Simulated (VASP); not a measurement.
Here is a VASP 6.6.1 calculation.

The input INCAR:

```
PREC = Accurate
ENCUT = 520
EDIFF = 1E-7
ISMEAR = 0
SIGMA = 0.01
LREAL = False
LASPH = True
NELM = 100
ALGO = Normal
ISIF = 2
LWAVE = False
LCHARG = False
GGA = PS
NBANDS = 28
```

The input KPOINTS:

```
regular mesh
0
Gamma
  6 6 2
```

File POSCAR:

```
Y2CI2
1.0
    3.8575382416      0.0000000000      0.0000000000
   -1.9287691208      3.3407261133      0.0000000000
    0.0000000000      0.0000000000     10.4702413079
Y C I
2 1 2
Direct
    0.3333333333      0.6666666667      0.1250769446
    0.6666666667      0.3333333333      0.8749230554
    0.0000000000      0.0000000000      0.0000000000
    0.3333333333      0.6666666667      0.6692415155
    0.6666666667      0.3333333333      0.3307584845
```

Potentials or basis: VASP PAW PBE potentials, release 64 (Y_sv, C, I).

Command:

```bash
$ cat potpaw_PBE.64/Y_sv/POTCAR potpaw_PBE.64/C/POTCAR potpaw_PBE.64/I/POTCAR > POTCAR
$ mpirun -np 1 vasp_std > vasp.out
```

Q: Estimate the band gap on the k mesh.

A: 0.38 eV, indirect (least direct gap 0.80 eV).

Q: What does it give for the largest force?

A: 0.167 eV/Å.

Q: Predict the pressure.

A: -1.6 GPa.

Stress tensor (GPa, compression positive):
```
-1.82  0.00  0.00
 0.00 -1.82  0.00
 0.00  0.00 -1.30
```

Caveat: the PAW data sets were made with another functional, which shifts forces and pressure a little; spin-orbit coupling is left out, which moves the levels of the heavy elements; this functional lacks dispersion, which binds the layers, so the pressure and a relaxed spacing across them are unreliable. Expect the measured gap to be larger: semilocal functionals such as PBEsol lack the derivative discontinuity.

Cost: the PBEsol single point behind this (5 atoms in its input) took 74 s of wall time on one MPI rank of Intel Xeon Platinum 8488C (Sapphire Rapids). The host was shared with other jobs, which can slow a run.
